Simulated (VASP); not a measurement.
# HfPRu (P-62m) in VASP: relaxation of cell and atoms with PBEsol

Aim: the relaxation of cell and atoms of HfPRu with PBEsol.

All numbers are computed with VASP 6.6.1; they aren't measurements. Logs are shortened: lines on timing, memory, paths and dates and some standing lists are left out, and cuts for length are marked.

**1. The cell of the first run**

The structure is hexagonal, space group P-62m (No. 189). Conventional cell: a = 6.436 Å, b = 6.436 Å, c = 3.789 Å, α = 90.00°, β = 90.00°, γ = 120.00°. Hf (site symmetry m2m) has 5 P at 2.68 to 2.71 Å and 6 Ru at 2.89 to 3.00 Å and 4 Hf at 3.35 Å within 3.5 Å. Within 3.3 Å of P (site symmetry -6) lie 3 Ru at 2.48 Å and 6 Hf at 2.71 Å. Within 3.3 Å of P (site symmetry -62m) lie 6 Ru at 2.47 Å and 3 Hf at 2.68 Å. Ru (site symmetry m2m) has 4 P at 2.47 to 2.48 Å and 2 Ru at 2.74 Å and 6 Hf at 2.89 to 3.00 Å within 3.3 Å.

**2. Relaxation of cell and atoms, PBEsol**

File INCAR:

```
SYSTEM = HfPRu
ALGO = Normal ; EDIFF = 1E-7
EDIFFG = -0.005 ; ENCUT = 600
GGA = PS ; IBRION = 2
ISIF = 3 ; ISMEAR = 0
LASPH = .TRUE. ; LCHARG = .FALSE.
LREAL = .FALSE. ; LWAVE = .FALSE.
NELM = 100 ; NSW = 70
PREC = Accurate ; SIGMA = 0.1
```

File KPOINTS:

```
k-points
0
G
  6 6 10
  0 0 0
```

File POSCAR:

```
HfPRu
1.0
    6.4362373997      0.0000000000      0.0000000000
   -3.2181186998      5.5739450929      0.0000000000
    0.0000000000      0.0000000000      3.7894059120
Hf P Ru
3 3 3
Direct
    0.0000000000      0.5841180749      0.5000000000
    0.4158819251      0.4158819251      0.5000000000
    0.5841180749      0.0000000000      0.5000000000
    0.6666666667      0.3333333333      0.0000000000
    0.3333333333      0.6666666667      0.0000000000
    0.0000000000      0.0000000000      0.5000000000
    0.2459087770      0.0000000000      0.0000000000
    0.7540912230      0.7540912230      0.0000000000
    0.0000000000      0.2459087770      0.0000000000
```

Potentials or basis: VASP PAW PBE potentials, release 64 (Hf_pv, P, Ru_pv).

Run with:

```bash
cat potpaw_PBE.64/Hf_pv/POTCAR potpaw_PBE.64/P/POTCAR potpaw_PBE.64/Ru_pv/POTCAR > POTCAR
mpirun -np 1 vasp_std > vasp.out
```

OUTCAR:

```text
SYSTEM = HfPRu
   EDIFF = 1E-7
   EDIFFG = -0.005
   ENCUT = 600
   GGA = PS
   IBRION = 2
   ISIF = 3
   ISMEAR = 0
   LASPH = .TRUE.
   LREAL = .FALSE.
   NELM = 100
   NSW = 70
   PREC = Accurate

 ion  position               nearest neighbor table
   1  0.000  0.584  0.500-   6 2.68   5 2.71   5 2.71   4 2.71   4 2.71   9 2.89   9 2.89   8 3.00
                             8 3.00   7 3.00   7 3.00   2 3.35   3 3.35   2 3.35   3 3.35
   2  0.416  0.416  0.500-   6 2.68   5 2.71   5 2.71   4 2.71   4 2.71   8 2.89   8 2.89   7 3.00
                             7 3.00   9 3.00   9 3.00   3 3.35   3 3.35   1 3.35   1 3.35
   3  0.584  0.000  0.500-   6 2.68   4 2.71   4 2.71   5 2.71   5 2.71   7 2.89   7 2.89   8 3.00
                             8 3.00   9 3.00   9 3.00   2 3.35   2 3.35   1 3.35   1 3.35
   4  0.667  0.333  0.000-   9 2.48   7 2.48   8 2.48   3 2.71   3 2.71   1 2.71   1 2.71   2 2.71
                             2 2.71
   5  0.333  0.667  0.000-   7 2.48   9 2.48   8 2.48   1 2.71   1 2.71   3 2.71   3 2.71   2 2.71
                             2 2.71
   6  0.000  0.000  0.500-   9 2.47   9 2.47   7 2.47   7 2.47   8 2.47   8 2.47   1 2.68   3 2.68
                             2 2.68
   7  0.246  0.000  0.000-   6 2.47   6 2.47   5 2.48   4 2.48   9 2.74   8 2.74   3 2.89   3 2.89
                             2 3.00   2 3.00   1 3.00   1 3.00
   8  0.754  0.754  0.000-   6 2.47   6 2.47   4 2.48   5 2.48   9 2.74   7 2.74   2 2.89   2 2.89
                             3 3.00   3 3.00   1 3.00   1 3.00
   9  0.000  0.246  0.000-   6 2.47   6 2.47   4 2.48   5 2.48   7 2.74   8 2.74   1 2.89   1 2.89
                             2 3.00   2 3.00   3 3.00   3 3.00

  LATTYP: Found a hexagonal cell.
 ALAT       =     6.4362373997
 C/A-ratio  =     0.5887610535

  Lattice vectors:

 A1 = (   6.4362373997,   0.0000000000,   0.0000000000)
 A2 = (  -3.2181186998,   5.5739450929,   0.0000000000)
 A3 = (   0.0000000000,   0.0000000000,   3.7894059120)

Analysis of symmetry for initial positions (statically):
=====================================================================
 Subroutine PRICEL returns:
 Original cell was already a primitive cell.

 Routine SETGRP: Setting up the symmetry group for a
 hexagonal supercell.

 Subroutine GETGRP returns: Found 12 space group operations
 (whereof 12 operations were pure point group operations)
 out of a pool of 24 trial point group operations.

The static configuration has the point symmetry D_3h.

Analysis of symmetry for dynamics (positions and initial velocities):
=====================================================================
 Subroutine PRICEL returns:
 Original cell was already a primitive cell.

 Routine SETGRP: Setting up the symmetry group for a
 hexagonal supercell.

 Subroutine GETGRP returns: Found 12 space group operations
 (whereof 12 operations were pure point group operations)
 out of a pool of 24 trial point group operations.

The dynamic configuration has the point symmetry D_3h.

 Subroutine INISYM returns: Found 12 space group operations
 (whereof 12 operations are pure point group operations),
 and found     1 'primitive' translations

----------------------------------------------------------------------------------------

                                     Primitive cell

  volume of cell :     135.9458

  direct lattice vectors                    reciprocal lattice vectors
     6.436237400  0.000000000  0.000000000     0.155370279  0.089703072  0.000000000
    -3.218118700  5.573945093  0.000000000     0.000000000  0.179406145  0.000000000
     0.000000000  0.000000000  3.789405912     0.000000000  0.000000000  0.263893608

  length of vectors
     6.436237400  6.436237400  3.789405912     0.179406145  0.179406145  0.263893608

  position of ions in fractional coordinates (direct lattice)
     0.000000000  0.584118075  0.500000000
     0.415881925  0.415881925  0.500000000
     0.584118075  0.000000000  0.500000000
     0.666666667  0.333333333  0.000000000
     0.333333333  0.666666667  0.000000000
     0.000000000  0.000000000  0.500000000
     0.245908777  0.000000000  0.000000000
     0.754091223  0.754091223  0.000000000
     0.000000000  0.245908777  0.000000000

  ion indices of the primitive-cell ions
   primitive index   ion index
                 1           1
                 2           2
                 3           3
                 4           4
                 5           5
                 6           6
                 7           7
                 8           8
                 9           9

----------------------------------------------------------------------------------------

 KPOINTS: k-points

Automatic generation of k-mesh.
 Grid dimensions read from file:
 generate k-points for:    6    6   10

 Generating k-lattice:

  Cartesian coordinates                     Fractional coordinates (reciprocal lattice)
     0.025895046  0.014950512  0.000000000     0.166666667  0.000000000  0.000000000
     0.000000000  0.029901024  0.000000000     0.000000000  0.166666667  0.000000000
     0.000000000  0.000000000  0.026389361     0.000000000  0.000000000  0.100000000

  Length of vectors
     0.029901024  0.029901024  0.026389361

  Shift w.r.t. Gamma in fractional coordinates (k-lattice)
     0.000000000  0.000000000  0.000000000

 Subroutine IBZKPT returns following result:
 ===========================================

 Found     42 irreducible k-points:

 Following reciprocal coordinates:
            Coordinates               Weight
  0.000000  0.000000  0.000000      1.000000
  0.166667 -0.000000  0.000000      6.000000
  0.333333  0.000000  0.000000      6.000000
  0.500000  0.000000  0.000000      3.000000
  0.166667  0.166667  0.000000      6.000000
  0.333333  0.166667  0.000000     12.000000
[... 16 lines left out ...]
  0.166667 -0.000000  0.300000     12.000000
  0.333333  0.000000  0.300000     12.000000
 [... further k-points ...]
   k-points           NKPTS =     42   k-points in BZ     NKDIM =     42   number of bands    NBANDS=     52
   number of dos      NEDOS =    301   number of ions     NIONS =      9
   total plane-waves  NPLWV =  87480
   dimension x,y,z NGX =    54 NGY =   54 NGZ =   30
   dimension x,y,z NGXF=   108 NGYF=  108 NGZF=   60
   ions per type =               3   3   3
   NGX,Y,Z   is equivalent  to a cutoff of  13.95, 13.95, 13.16 a.u.
   NGXF,Y,Z  is equivalent  to a cutoff of  27.90, 27.90, 26.32 a.u.
 SYSTEM =  HfPRu
   PREC   = accura    normal or accurate (medium, high low for compatibility)
   ISTART =      0    job   : 0-new  1-cont  2-samecut
   ICHARG =      2    charge: 1-file 2-atom 10-const
   ISPIN  =      1    spin polarized calculation?
   LNONCOLLINEAR =      F non collinear calculations
   LSORBIT =      F    spin-orbit coupling
   LASPH  =      T    aspherical Exc in radial PAW
   ENCUT  =  600.0 eV  44.10 Ry    6.64 a.u.  12.85 12.85  7.57*2*pi/ulx,y,z
   NELM   =    100;   NELMIN=  2; NELMDL= -5     # of ELM steps
   EDIFF  = 0.1E-06   stopping-criterion for ELM
   LREAL  =      F    real-space projection
   EDIFFG = -.5E-02   stopping-criterion for IOM
   NSW    =     70    number of steps for IOM
   IBRION =      2    ionic relax: 0-MD 1-quasi-New 2-CG
   NFREE  =      1    steps in history (QN), initial steepest desc. (CG)
   ISIF   =      3    stress and relaxation
   ISYM   =      2    0-nonsym 1-usesym 2-fastsym
   POTIM  = 0.5000    time-step for ionic-motion
   TEBEG  =    0.0;   TEEND  =   0.0 temperature during run
   PSTRESS=    0.0 pullay stress
   NELECT =      87.0000    total number of electrons
   NUPDOWN=      -1.0000    fix difference up-down
   EMIN   =  10.00;   EMAX   =-10.00  energy-range for DOS
   EFERMI =   0.00;   METHOD = LEGACY
   ISMEAR =     0;   SIGMA  =   0.10  broadening in eV -4-tet -1-fermi 0-gaus
   EFERMI_NEDOS =   21; number of points for ismear=-14 and -15
   IALGO  =     38    algorithm
   IMIX   =      4    mixing-type and parameters
     AMIX     =   0.40;   BMIX     =  1.00
     AMIX_MAG =   1.60;   BMIX_MAG =  1.00
  volume/ion in A,a.u.               =      15.11       101.93
  Fermi-wavevector in a.u.,A,eV,Ry     =   1.410780  2.665988 27.079678  1.990300
  Thomas-Fermi vector in A             =   2.532699
   LORBIT       =      0    0 simple, 1 ext, 2 COOP (PROOUT), +10 PAW based schemes
   GGA     = PS    functional components
   LHFCALC =     F    Hartree Fock is set to
   AEXX    =    0.0000 exact exchange contribution
   IVDW    =     0    specifies the selected vdW correction
   LEPSILON=     F    determine dielectric tensor
   LRPA    =     F    only Hartree local field effects (RPA)
 conjugate gradient relaxation of ions
 non-spin polarized calculation
 Gauss-broadening in eV      SIGMA  =   0.10
  energy-cutoff  :      600.00
  volume of cell :      135.95
 maximum number of plane-waves:      4575
 NGX is ok and might be reduce to    54
   NGX = 25   NGY = 25   NGZ = 15

--------------------------------------- Ionic step        1  -------------------------------------------

 number of electron      87.0000002 magnetization

 Free energy of the ion-electron system (eV)
  ---------------------------------------------------
  ext. energy  EPLUGINS =         0.00000000
  ---------------------------------------------------
  free energy    TOTEN  =       -89.57781984 eV

  energy without entropy =      -89.54274192  energy(sigma->0) =      -89.56028088

 E-fermi :   9.6877     XC(G=0): -12.7421

 val. band max:        9.6796076813   @ k =   0.0000   0.0000   0.1000
 cond. band min:       9.6886067026   @ k =   0.5000   0.0000   0.0000
 fundamental gap:      0.0089990213
 Fermi energy:         9.6877083991

 k-point     1 :       0.0000    0.0000    0.0000
  band No.  band energies     occupation
      1     -33.3288      2.00000
      2     -33.1080      2.00000
      3     -33.1080      2.00000
      4     -32.9464      2.00000
      5     -32.9464      2.00000
      6     -32.8987      2.00000
[... 1433 lines left out ...]
  FREE ENERGIE OF THE ION-ELECTRON SYSTEM (eV)
  ---------------------------------------------------
  free  energy   TOTEN  =       -89.6827576464 eV

  energy  without entropy=      -89.6483785137  energy(sigma->0) =      -89.66556808

[... ionic steps 4 to 7 ...]

--------------------------------------- Ionic step        8  -------------------------------------------

 number of electron      86.9999991 magnetization

------------------------ aborting loop because EDIFF is reached ----------------------------------------

  FORCE on cell =-STRESS in cart. coord.  units (eV):
  Direction    XX          YY          ZZ          XY          YZ          ZX
  --------------------------------------------------------------------------------------
  -------------------------------------------------------------------------------------
  Total       -0.0049776     -0.0049776      0.0164575     -0.0000000     -0.0000000      0.0000000
  in kB       -0.0606315     -0.0606315      0.2004664     -0.0000000     -0.0000000      0.0000000
  external PRESSURE =       0.0264011 kB  Pullay stress =       0.0000000 kB
[... 71 lines left out ...]
  energy  without entropy=      -89.6485833439  energy(sigma->0) =      -89.66574453

--------------------------------------- Ionic step       10  -------------------------------------------

 number of electron      86.9999991 magnetization

 Free energy of the ion-electron system (eV)
  ---------------------------------------------------
  ext. energy  EPLUGINS =         0.00000000
  ---------------------------------------------------
  free energy    TOTEN  =       -89.68291156 eV

  energy without entropy =      -89.64860350  energy(sigma->0) =      -89.66575753

 E-fermi :  10.0975     XC(G=0): -12.9137

 val. band max:       10.0852685970   @ k =   0.0000   0.0000   0.1000
 cond. band min:      10.1031281615   @ k =   0.5000   0.0000   0.3000
 fundamental gap:      0.0178595646
 Fermi energy:        10.0975257180

 k-point     1 :       0.0000    0.0000    0.0000
  band No.  band energies     occupation
      1     -33.0003      2.00000
      2     -32.7572      2.00000
      3     -32.7572      2.00000
      4     -32.5784      2.00000
      5     -32.5784      2.00000
      6     -32.5301      2.00000
[... 1347 lines left out ...]
  FREE ENERGIE OF THE ION-ELECTRON SYSTEM (eV)
  ---------------------------------------------------
  free  energy   TOTEN  =       -89.6829115562 eV

  energy  without entropy=      -89.6486034963  energy(sigma->0) =      -89.66575753

 reached required accuracy - stopping structural energy minimisation
```

Run time: 31 min. Hardware: 1 thread of Intel Xeon 6975P-C (Granite Rapids), shared host; peak memory 0.51 GiB.

Results:

```yaml
Free_energy: -89.6829 eV
Relaxed_volume: 14.62 Å³/atom
Relaxed_cell: a = 6.366 Å, b = 6.366 Å, c = 3.748 Å, α = 90.00°, β = 90.00°, γ = 120.00°
Space_group_after_relaxing_to_0.1_Å: P-62m (No. 189)
Energy_gained_by_relaxing: 11.7 meV/atom
Ionic_steps: 10
Pressure_after_relaxing: 0.0 GPa
Band_gap_on_the_k_mesh: zero (an odd number of electrons rules out a gap without spin polarisation)
```

Step by step:
```tsv
step	energy change (eV)	largest force (eV/Å)	pressure (GPa)	volume (Å³)
1	0.0000	0.0598	-7.40	135.95
2	0.4079	0.2226	19.74	122.68
3	-0.1049	0.0246	-0.20	131.65
4	-0.1050	0.0255	-0.02	131.55
5	-0.1050	0.0261	0.14	131.46
6	-0.1050	0.0088	-0.26	131.68
7	-0.1050	0.0175	-0.05	131.57
8	-0.1051	0.0059	0.00	131.53
9	-0.1051	0.0057	0.01	131.53
10	-0.1051	0.0013	-0.01	131.54
```

Final structure:
```yaml
crystal:
  lattice:
    - [6.36632, 0.00000, 0.00000]
    - [-3.18316, 5.51340, 0.00000]
    - [0.00000, 0.00000, 3.74751]
  atoms:
    - { symbol: Hf, position: [0.00000, 0.58385, 0.50000] }
    - { symbol: Hf, position: [0.41615, 0.41615, 0.50000] }
    - { symbol: Hf, position: [0.58385, 0.00000, 0.50000] }
    - { symbol: P, position: [0.66667, 0.33333, 0.00000] }
    - { symbol: P, position: [0.33333, 0.66667, 0.00000] }
    - { symbol: P, position: [0.00000, 0.00000, 0.50000] }
    - { symbol: Ru, position: [0.24581, 0.00000, 0.00000] }
    - { symbol: Ru, position: [0.75419, 0.75419, 0.00000] }
    - { symbol: Ru, position: [0.00000, 0.24581, 0.00000] }
```

Caveat: the PAW data sets were made with another functional, which shifts forces and pressure a little; spin-orbit coupling is left out, which moves the levels of the heavy elements.
